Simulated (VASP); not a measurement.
# Vibrations of SnSb2Te4: a test of the settings, part 2 of 3

How far do the zone-centre frequencies of SnSb2Te4 depend on the numerical settings? The starting structure is a measured crystal structure from the Crystallography Open Database.

VASP 6.6.1.

## Step 2: Reference modes (continued)

Level of this step: LDA; plane waves and PAW (Te, Sb, Sn_d) (VASP).

Parts of OUTCAR (step 2):

```text
ion  position               nearest neighbor table
   1  0.713  0.713  0.138-   7 3.10   7 3.10   7 3.10   6 3.14   6 3.14   6 3.14
   2  0.287  0.287  0.862-   7 3.10   7 3.10   7 3.10   5 3.14   5 3.14   5 3.14
   3  0.864  0.864  0.593-   5 2.99   5 2.99   5 2.99   4 3.53   4 3.53   4 3.53
   4  0.136  0.136  0.407-   6 2.99   6 2.99   6 2.99   3 3.53   3 3.53   3 3.53
   5  0.573  0.573  0.718-   3 2.99   3 2.99   3 2.99   2 3.14   2 3.14   2 3.14
   6  0.427  0.427  0.282-   4 2.99   4 2.99   4 2.99   1 3.14   1 3.14   1 3.14
   7  0.000  0.000  0.000-   1 3.10   2 3.10   1 3.10   1 3.10   2 3.10   2 3.10

  LATTYP: Found a trigonal (rhomboedric) cell.
 ALAT       =    13.6521264291
 COS(alpha) =     0.9504739614

 Subroutine GETGRP returns: Found 12 space group operations
 (whereof 12 operations were pure point group operations)

The static configuration has the point symmetry D_3d.

 Found     65 irreducible k-points:

   k-points           NKPTS =     65   k-points in BZ     NKDIM =     65   number of bands    NBANDS=     31

   dimension x,y,z NGX =    30 NGY =   30 NGZ =   96
   dimension x,y,z NGXF=    60 NGYF=   60 NGZF=  192

   ENCUT  =  450.0 eV  33.07 Ry    5.75 a.u.   7.43  7.43 23.61*2*pi/ulx,y,z

   NELECT =      48.0000    total number of electrons

 k-points in reciprocal lattice and weights: Automatic mesh
   0.00000000  0.00000000  0.00000000       0.002
   0.12500000  0.00000000  0.00000000       0.012
   0.25000000  0.00000000  0.00000000       0.012
   0.37500000  0.00000000 -0.00000000       0.012
   0.50000000  0.00000000  0.00000000       0.006
   0.12500000  0.12500000  0.00000000       0.012
   0.25000000  0.12500000 -0.00000000       0.023
   0.37500000  0.12500000 -0.00000000       0.023
   0.50000000  0.12500000 -0.00000000       0.023
[...]
0.25000000  0.12500000  0.37500000       0.012
   0.00000000  0.00000000  0.50000000       0.002

 average (electrostatic) potential at core
       1 -88.3565       2 -88.3900       3 -88.5826       4 -88.5622       5 -87.3317
       6 -87.3198       7 -99.9662

 E-fermi :   7.1147

 k-point     1 :       0.0000    0.0000    0.0000
  band No.  band energies     occupation
    ...
     20       5.3984      2.00000
     21       5.4587      2.00000
     22       5.4587      2.00000
     23       6.2095      2.00000
     24       6.6371      2.00000
     25       7.6198      0.00000
     26       7.6376      0.00000
     27       7.6376      0.00000
     28       7.7025      0.00000
     29       7.7025      0.00000
    ...

 k-point     2 :       0.1250    0.0000    0.0000
  band No.  band energies     occupation
    ...
     20       5.2305      2.00000
     21       5.6939      2.00000
     22       5.7316      2.00000
     23       6.1339      2.00000
     24       6.7841      2.00000
     25       7.3746      0.00000
     26       7.4484      0.00000
     27       8.1479      0.00000
     28       8.2920      0.00000
     29       8.4196      0.00000
    ...

 k-point     3 :       0.2500    0.0000    0.0000
  band No.  band energies     occupation
    ...
     20       5.0797      2.00000
     21       5.2519      2.00000
     22       5.4412      2.00000
     23       5.9737      2.00000
     24       6.2474      2.00000
     25       7.9197      0.00000
     26       8.0943      0.00000
     27       8.2340      0.00000
     28       8.7451      0.00000
     29       8.7497      0.00000
    ...

  Total        0.0006346      0.0006346     -0.0009830     -0.0000000     -0.0000000      0.0000000
  in kB        0.0047372      0.0047372     -0.0073377     -0.0000000     -0.0000000      0.0000000
  external PRESSURE =       0.0007123 kB  Pullay stress =       0.0000000 kB

  energy-cutoff  :      450.00
  volume of cell :      214.64
      direct lattice vectors                 reciprocal lattice vectors
     2.148335474  3.721026193  0.000000000     0.232738325  0.134371535  0.024829565
    -2.148335474  3.721026193  0.000000000    -0.232738325  0.134371535  0.024829565
     0.000000000 -2.480684129 13.424856137     0.000000000  0.000000000  0.074488694

 POSITION                                       TOTAL-FORCE (eV/Angst)
 -----------------------------------------------------------------------------------
      0.00000      4.96137      1.85649         0.000000      0.000000     -0.020867
      0.00000     -0.00000     11.56837         0.000000      0.000000     -0.019053
      0.00000      4.96137      7.96550         0.000000     -0.000000      0.007585
      0.00000     -0.00000      5.45936         0.000000     -0.000000      0.005808
      0.00000      2.48068      9.63616         0.000000     -0.000000     -0.022213
      0.00000      2.48068      3.78870         0.000000     -0.000000     -0.025949
      0.00000      0.00000     -0.01500         0.000000      0.000000      0.074688
 -----------------------------------------------------------------------------------
    total drift:                                0.000007     -0.000020     -0.000094

  FREE ENERGIE OF THE ION-ELECTRON SYSTEM (eV)
  ---------------------------------------------------
  free  energy   TOTEN  =       -30.4640332989 eV

  energy  without entropy=      -30.4639862966  energy(sigma->0) =      -30.46400980

 Eigenvectors and eigenvalues of the dynamical matrix
 ----------------------------------------------------

   1 f  =    4.965038 THz    31.196254 2PiTHz  165.615842 cm-1    20.533738 meV
             X         Y         Z           dx          dy          dz
      0.000000  4.961368  1.856490     0.000000   -0.000000   -0.214812
      0.000000 -0.000000 11.568366     0.000000   -0.000000    0.214812
      0.000000  4.961368  7.965500    -0.000000    0.000000    0.380456
      0.000000 -0.000000  5.459356    -0.000000    0.000000   -0.380456
      0.000000  2.480684  9.636160     0.000000   -0.000000   -0.555976
      0.000000  2.480684  3.788696     0.000000   -0.000000    0.555976
      0.000000  0.000000  0.000000    -0.000000    0.000000   -0.000000

   2 f  =    4.686946 THz    29.448950 2PiTHz  156.339690 cm-1    19.383642 meV
             X         Y         Z           dx          dy          dz
      0.000000  4.961368  1.856490     0.000000   -0.000000    0.091069
      0.000000 -0.000000 11.568366     0.000000   -0.000000    0.091069
      0.000000  4.961368  7.965500    -0.000000    0.000000   -0.400827
      0.000000 -0.000000  5.459356    -0.000000    0.000000   -0.400827
      0.000000  2.480684  9.636160     0.000000   -0.000000    0.507078
      0.000000  2.480684  3.788696     0.000000   -0.000000    0.507078
      0.000000  0.000000  0.000000    -0.000000    0.000000   -0.384490

   3 f  =    3.529700 THz    22.177758 2PiTHz  117.738111 cm-1    14.597659 meV
             X         Y         Z           dx          dy          dz
      0.000000  4.961368  1.856490    -0.000003   -0.150910   -0.000000
      0.000000 -0.000000 11.568366     0.000003    0.150910    0.000000
      0.000000  4.961368  7.965500     0.000009    0.516667   -0.000000
      0.000000 -0.000000  5.459356    -0.000009   -0.516667    0.000000
      0.000000  2.480684  9.636160    -0.000008   -0.458565   -0.000000
      0.000000  2.480684  3.788696     0.000008    0.458565    0.000000
      0.000000  0.000000  0.000000    -0.000000   -0.000000    0.000000

   4 f  =    3.529700 THz    22.177758 2PiTHz  117.738111 cm-1    14.597659 meV
             X         Y         Z           dx          dy          dz
      0.000000  4.961368  1.856490    -0.150910    0.000003    0.000000
      0.000000 -0.000000 11.568366     0.150910   -0.000003   -0.000000
      0.000000  4.961368  7.965500     0.516667   -0.000009    0.000000
      0.000000 -0.000000  5.459356    -0.516667    0.000009   -0.000000
      0.000000  2.480684  9.636160    -0.458565    0.000008   -0.000000
      0.000000  2.480684  3.788696     0.458565   -0.000008    0.000000
      0.000000  0.000000  0.000000     0.000000   -0.000000   -0.000000

   5 f  =    3.395610 THz    21.335248 2PiTHz  113.265361 cm-1    14.043109 meV
             X         Y         Z           dx          dy          dz
      0.000000  4.961368  1.856490    -0.000000    0.000000    0.609336
      0.000000 -0.000000 11.568366    -0.000000    0.000000   -0.609336
      0.000000  4.961368  7.965500     0.000000   -0.000000    0.358622
      0.000000 -0.000000  5.459356     0.000000   -0.000000   -0.358622
      0.000000  2.480684  9.636160    -0.000000    0.000000    0.009977
      0.000000  2.480684  3.788696    -0.000000    0.000000   -0.009977
      0.000000  0.000000  0.000000     0.000000   -0.000000   -0.000000

   6 f  =    3.326589 THz    20.901577 2PiTHz  110.963075 cm-1    13.757662 meV
             X         Y         Z           dx          dy          dz
      0.000000  4.961368  1.856490    -0.000002    0.357506   -0.000000
      0.000000 -0.000000 11.568366    -0.000002    0.357506    0.000000
      0.000000  4.961368  7.965500     0.000003   -0.427199   -0.000000
      0.000000 -0.000000  5.459356     0.000003   -0.427199    0.000000
      0.000000  2.480684  9.636160    -0.000002    0.295284   -0.000000
      0.000000  2.480684  3.788696    -0.000002    0.295284    0.000000
      0.000000  0.000000  0.000000     0.000003   -0.452764   -0.000000

   7 f  =    3.326589 THz    20.901577 2PiTHz  110.963075 cm-1    13.757662 meV
             X         Y         Z           dx          dy          dz
      0.000000  4.961368  1.856490    -0.357506   -0.000002   -0.000000
      0.000000 -0.000000 11.568366    -0.357506   -0.000002    0.000000
      0.000000  4.961368  7.965500     0.427199    0.000003   -0.000000
      0.000000 -0.000000  5.459356     0.427199    0.000003    0.000000
      0.000000  2.480684  9.636160    -0.295284   -0.000002   -0.000000
      0.000000  2.480684  3.788696    -0.295284   -0.000002   -0.000000
      0.000000  0.000000  0.000000     0.452764    0.000003   -0.000000

   8 f  =    3.252114 THz    20.433637 2PiTHz  108.478855 cm-1    13.449658 meV
             X         Y         Z           dx          dy          dz
      0.000000  4.961368  1.856490    -0.000000    0.000000   -0.353564
      0.000000 -0.000000 11.568366    -0.000000    0.000000   -0.353564
      0.000000  4.961368  7.965500     0.000000   -0.000000   -0.205549
      0.000000 -0.000000  5.459356     0.000000   -0.000000   -0.205549
      0.000000  2.480684  9.636160    -0.000000    0.000000    0.192557
      0.000000  2.480684  3.788696    -0.000000    0.000000    0.192557
      0.000000  0.000000  0.000000     0.000000   -0.000000    0.768979

   9 f  =    3.020166 THz    18.976260 2PiTHz  100.741880 cm-1    12.490396 meV
             X         Y         Z           dx          dy          dz
      0.000000  4.961368  1.856490     0.000002    0.653453    0.000000
      0.000000 -0.000000 11.568366    -0.000002   -0.653453   -0.000000
      0.000000  4.961368  7.965500     0.000001    0.259035    0.000000
      0.000000 -0.000000  5.459356    -0.000001   -0.259035   -0.000000
      0.000000  2.480684  9.636160     0.000000    0.076809    0.000000
      0.000000  2.480684  3.788696    -0.000000   -0.076809   -0.000000
      0.000000  0.000000  0.000000     0.000000    0.000000   -0.000000

  10 f  =    3.020166 THz    18.976260 2PiTHz  100.741880 cm-1    12.490396 meV
             X         Y         Z           dx          dy          dz
      0.000000  4.961368  1.856490     0.653453   -0.000002   -0.000000
      0.000000 -0.000000 11.568366    -0.653453    0.000002    0.000000
      0.000000  4.961368  7.965500     0.259035   -0.000001   -0.000000
      0.000000 -0.000000  5.459356    -0.259035    0.000001    0.000000
      0.000000  2.480684  9.636160     0.076809   -0.000000   -0.000000
      0.000000  2.480684  3.788696    -0.076809    0.000000    0.000000
      0.000000  0.000000  0.000000    -0.000000   -0.000000   -0.000000

  11 f  =    2.454536 THz    15.422307 2PiTHz   81.874519 cm-1    10.151142 meV
             X         Y         Z           dx          dy          dz
      0.000000  4.961368  1.856490     0.000000   -0.000000   -0.469526
      0.000000 -0.000000 11.568366     0.000000    0.000000   -0.469526
      0.000000  4.961368  7.965500    -0.000000    0.000000    0.388454
      0.000000 -0.000000  5.459356    -0.000000    0.000000    0.388454
      0.000000  2.480684  9.636160     0.000000   -0.000000    0.257529
      0.000000  2.480684  3.788696     0.000000   -0.000000    0.257529
      0.000000  0.000000  0.000000     0.000000   -0.000000   -0.353065

  12 f  =    1.909192 THz    11.995805 2PiTHz   63.683780 cm-1     7.895779 meV
             X         Y         Z           dx          dy          dz
      0.000000  4.961368  1.856490    -0.000000    0.109120    0.000000
      0.000000 -0.000000 11.568366    -0.000000    0.109120   -0.000000
      0.000000  4.961368  7.965500    -0.000000    0.406041   -0.000000
      0.000000 -0.000000  5.459356    -0.000000    0.406041    0.000000
    [... 90 further lines ...]
      0.000000  2.480684  9.636160     0.371427    0.038213   -0.000000
      0.000000  2.480684  3.788696     0.371427    0.038213   -0.000000
      0.000000  0.000000  0.000000     0.367875    0.037847   -0.000000

 ELASTIC MODULI CONTR FROM IONIC RELAXATION (kBar)
 Direction    XX          YY          ZZ          XY          YZ          ZX
 --------------------------------------------------------------------------------
 XX         -92.0622    -19.4968   -111.1076      0.0000    -79.0341      0.0000
 YY         -19.4968    -92.0622   -111.1076      0.0000     79.0341      0.0000
 ZZ        -111.1076   -111.1076   -232.0193     -0.0000      0.0000     -0.0000
 XY           0.0000      0.0000     -0.0000    -36.2827     -0.0000    -79.0339
 YZ         -79.0341     79.0341      0.0000     -0.0000   -173.4390     -0.0000
 ZX           0.0000      0.0000     -0.0000    -79.0339     -0.0000   -173.4384
 --------------------------------------------------------------------------------

 total charge
# of ion       s       p       d       tot
------------------------------------------
    1        1.397   1.962   0.037   3.395
    2        1.397   1.962   0.037   3.395
    3        1.419   1.897   0.035   3.352
    4        1.419   1.897   0.035   3.352
    5        1.298   0.998   0.055   2.351
    6        1.298   0.998   0.055   2.351
    7        1.364   0.801   9.990  12.156
--------------------------------------------------
tot          9.594  10.515  10.243  30.352

[... 3 further parts left out ...]
```

The last energy, forces, stress and levels in OUTCAR belong to the last displaced cell, not to the cell of POSCAR.

Reference: the zone-centre modes are at the top A1g (3) 165.6, A2u (3) 156.3, Eg (3) 117.7, A1g (2) 113.3 cm⁻¹, at the bottom Eu (2) 63.7, Eu (1) 61.3, A1g (1) 57.3, Eg (1) 39.0 cm⁻¹, with 4 more of the listed ones between.

## Step 3: Modes with a 4×4×4 mesh

Against step 2 the input has a 4×4×4 mesh.

Contents of INCAR:

```
SYSTEM = SnSb2Te4
PREC = Accurate
ENCUT = 450
EDIFF = 1E-08
NELM = 100
ISMEAR = 0
SIGMA = 0.05
LREAL = .FALSE.
ALGO = Normal
GGA = CA
NBANDS = 31
LORBIT = 11
LWAVE = .FALSE.
LCHARG = .FALSE.
KPAR = 8
IBRION = 6
NFREE = 2
POTIM = 0.015
NSW = 1
ISIF = 2
```

Contents of POSCAR:

```
SnSb2Te4
1.0
    2.1483354741      3.7210261929      0.0000000000
   -2.1483354741      3.7210261929      0.0000000000
    0.0000000000     -2.4806841286     13.4248561367
Te Sb Sn
4 2 1
Direct
    0.7127625032      0.7127625032      0.1382875095
    0.2872374968      0.2872374968      0.8617124905
    0.8644465615      0.8644465615      0.5933396845
    0.1355534385      0.1355534385      0.4066603155
    0.5725949920      0.5725949920      0.7177849760
    0.4274050080      0.4274050080      0.2822150240
    0.0000000000      0.0000000000      0.0000000000
```

Contents of KPOINTS:

```
Automatic mesh
0
Gamma
4 4 4
0 0 0
```

PAW data sets: Te, Sb and Sn_d (LDA family, release 64).

The run is started by

```bash
> mpirun -np 8 vasp_std
```

The program printed:

```text
[banner, memory and clock lines left out]
running    8 mpi-ranks, on    1 nodes
[...]
[... a notice as in an earlier step ...]

 LDA part: xc-table for (Slater(with rela. corr.)+CA(PZ))
 , standard interpolation
 POSCAR, INCAR and KPOINTS ok, starting setup
[...]
entering main loop
       N       E                     dE             d eps       ncg     rms          rms(c)
DAV:   1     0.324991498659E+03    0.32499E+03   -0.16979E+04   806   0.126E+03
DAV:   2     0.987228408757E+01   -0.31512E+03   -0.30126E+03   889   0.282E+02
DAV:   3    -0.287548555770E+02   -0.38627E+02   -0.36618E+02  1010   0.106E+02
DAV:   4    -0.306432812203E+02   -0.18884E+01   -0.18581E+01   984   0.247E+01
[...]
DAV:  15    -0.305170436739E+02    0.43075E-07   -0.97821E-07   985   0.472E-03    0.277E-03
DAV:  16    -0.305170436639E+02    0.10054E-07   -0.88366E-08   897   0.157E-03    0.215E-03
DAV:  17    -0.305170436555E+02    0.84242E-08   -0.69461E-08   882   0.120E-03
   1 F= -.30517044E+02 E0= -.30516798E+02  d E =-.491054E-03
[... from here on, the cycles between the ionic steps are left out ...]
   2 F= -.30516677E+02 E0= -.30516432E+02  d E =-.490601E-03
   3 F= -.30516677E+02 E0= -.30516432E+02  d E =-.490609E-03
   4 F= -.30516328E+02 E0= -.30516100E+02  d E =-.457037E-03
   5 F= -.30516805E+02 E0= -.30516551E+02  d E =-.507686E-03
   6 F= -.30516649E+02 E0= -.30516403E+02  d E =-.492852E-03
   7 F= -.30516649E+02 E0= -.30516403E+02  d E =-.492873E-03
   8 F= -.30518883E+02 E0= -.30518622E+02  d E =-.521539E-03
   9 F= -.30514044E+02 E0= -.30513823E+02  d E =-.440954E-03
  10 F= -.30516752E+02 E0= -.30516504E+02  d E =-.496208E-03
  11 F= -.30516752E+02 E0= -.30516504E+02  d E =-.496190E-03
  12 F= -.30514748E+02 E0= -.30514539E+02  d E =-.418109E-03
  13 F= -.30517840E+02 E0= -.30517587E+02  d E =-.504325E-03
  14 F= -.30516791E+02 E0= -.30516546E+02  d E =-.491403E-03
  15 F= -.30516791E+02 E0= -.30516546E+02  d E =-.491443E-03
  16 F= -.30516472E+02 E0= -.30516229E+02  d E =-.486526E-03
  17 F= -.30516472E+02 E0= -.30516229E+02  d E =-.486498E-03
 Finite differences progress:
  Degree of freedom:   8/  8
  Displacement:        2/  2
  Total:              16/ 16
```

Run time: 2.1 min. Hardware: 8 MPI ranks of Intel Xeon 6975P-C (Granite Rapids), shared host; peak memory 4 GiB.

From OUTCAR (step 3):

```text
  Total        0.0461887      0.0461887     -0.3171057      0.0000000     -0.0000000      0.0000000
  in kB        0.3447796      0.3447796     -2.3670652      0.0000000     -0.0000000      0.0000000
  external PRESSURE =      -0.5591686 kB  Pullay stress =       0.0000000 kB

 POSITION                                       TOTAL-FORCE (eV/Angst)
 -----------------------------------------------------------------------------------
      0.00000      4.96137      1.85649         0.000000     -0.000000     -0.034364
      0.00000     -0.00000     11.56837         0.000000      0.000000     -0.004073
      0.00000      4.96137      7.96550         0.000000      0.000000      0.172846
      0.00000     -0.00000      5.45936         0.000000     -0.000000     -0.148296
      0.00000      2.48068      9.63616         0.000000      0.000000     -0.134071
      0.00000      2.48068      3.78870         0.000000     -0.000000      0.071776
      0.00000      0.00000     -0.01500         0.000000     -0.000000      0.076184
 -----------------------------------------------------------------------------------
    total drift:                                0.000000     -0.000020     -0.000106

  FREE ENERGIE OF THE ION-ELECTRON SYSTEM (eV)
  ---------------------------------------------------
  free  energy   TOTEN  =       -30.5164719965 eV

  energy  without entropy=      -30.5159854986  energy(sigma->0) =      -30.51622875

[... 1 part as in an earlier step ...]

[... 2 further parts left out ...]
[key lines of the parts left out:]
E-fermi :   7.1168
```

The last energy, forces and stress in OUTCAR belong to the last displaced cell, not to that of POSCAR.

With a 4×4×4 mesh the modes are at the top A1g (3) 164.3, A2u (3) 153.6 cm⁻¹, at the bottom A1g (1) 58.2, Eg (1) 39.5 cm⁻¹, with 8 more of the listed ones between; the largest shift is -17.4 cm⁻¹, in A2u (2), from the reference.

[end of part 2 of 3]

[Lines on the potential files, build, host, timing and source positions are cut from VASP's logs without a mark.]

[Logs are printed without paths, hosts, clocks, repeated set-up lines and the standing remarks that a program may print on its own settings, such as how far it seeks lower states.]

[Hosts, paths, dates, database ids (printed as entryN), source tags and the programs' standing remarks are cut or masked in the printed files.]
